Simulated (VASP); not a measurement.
InGaCuAgTe4, 8 atoms in the cell. It takes space group I-4 (No. 82, tetragonal). The conventional cell has a = 6.357 Å, b = 6.357 Å, c = 12.462 Å, α = 90.00°, β = 90.00°, γ = 90.00°. In (site symmetry -4) has 4 Te at 2.86 Å as nearest neighbours. Around Ga (site symmetry -4) lie 4 Te at 2.68 Å. Around Cu (site symmetry -4) lie 4 Te at 2.61 Å. Ag (site symmetry -4) has 4 Te at 2.80 Å as nearest neighbours. Te (site symmetry 1) has 1 Cu at 2.61 Å and 1 Ga at 2.68 Å and 1 Ag at 2.80 Å and 1 In at 2.86 Å as nearest neighbours. The cell comes from a database or a generator and needn't be the stable form of this composition.

```yaml
Program: VASP 6.6.1
Task: single point
Functional: PBE
Potentials_or_basis: VASP PAW PBE potentials, release 64 (In_d, Ga_d, Cu, Ag, Te)
Cutoff: 520 eV
k_mesh: 4 × 4 × 4
Occupations: gaussian, width 0.1 eV
Spin: no spin polarisation
Dipole_correction: no
Further_INCAR_settings: ALGO = Fast; EDIFF = 1e-07; NBANDS = 46
```

Potentials or basis: VASP PAW PBE potentials, release 64 (In_d, Ga_d, Cu, Ag, Te).

Command:

```bash
$ cat potpaw_PBE.64/In_d/POTCAR potpaw_PBE.64/Ga_d/POTCAR potpaw_PBE.64/Cu/POTCAR potpaw_PBE.64/Ag/POTCAR potpaw_PBE.64/Te/POTCAR > POTCAR
$ mpirun -np 1 vasp_std > vasp.out
```

Hardware: 1 thread of Intel(R) Xeon(R) Platinum 8259CL CPU @ 2.50GHz (Skylake/Cascade Lake), with other jobs on the host.

Problem. Estimate the wall time of this run.

Solution. Run time: 8 min on 1 thread of Intel(R) Xeon(R) Platinum 8259CL CPU @ 2.50GHz (Skylake/Cascade Lake) (shared host), peak memory 0.62 GiB. Counts: scf iterations 24, k points 14.
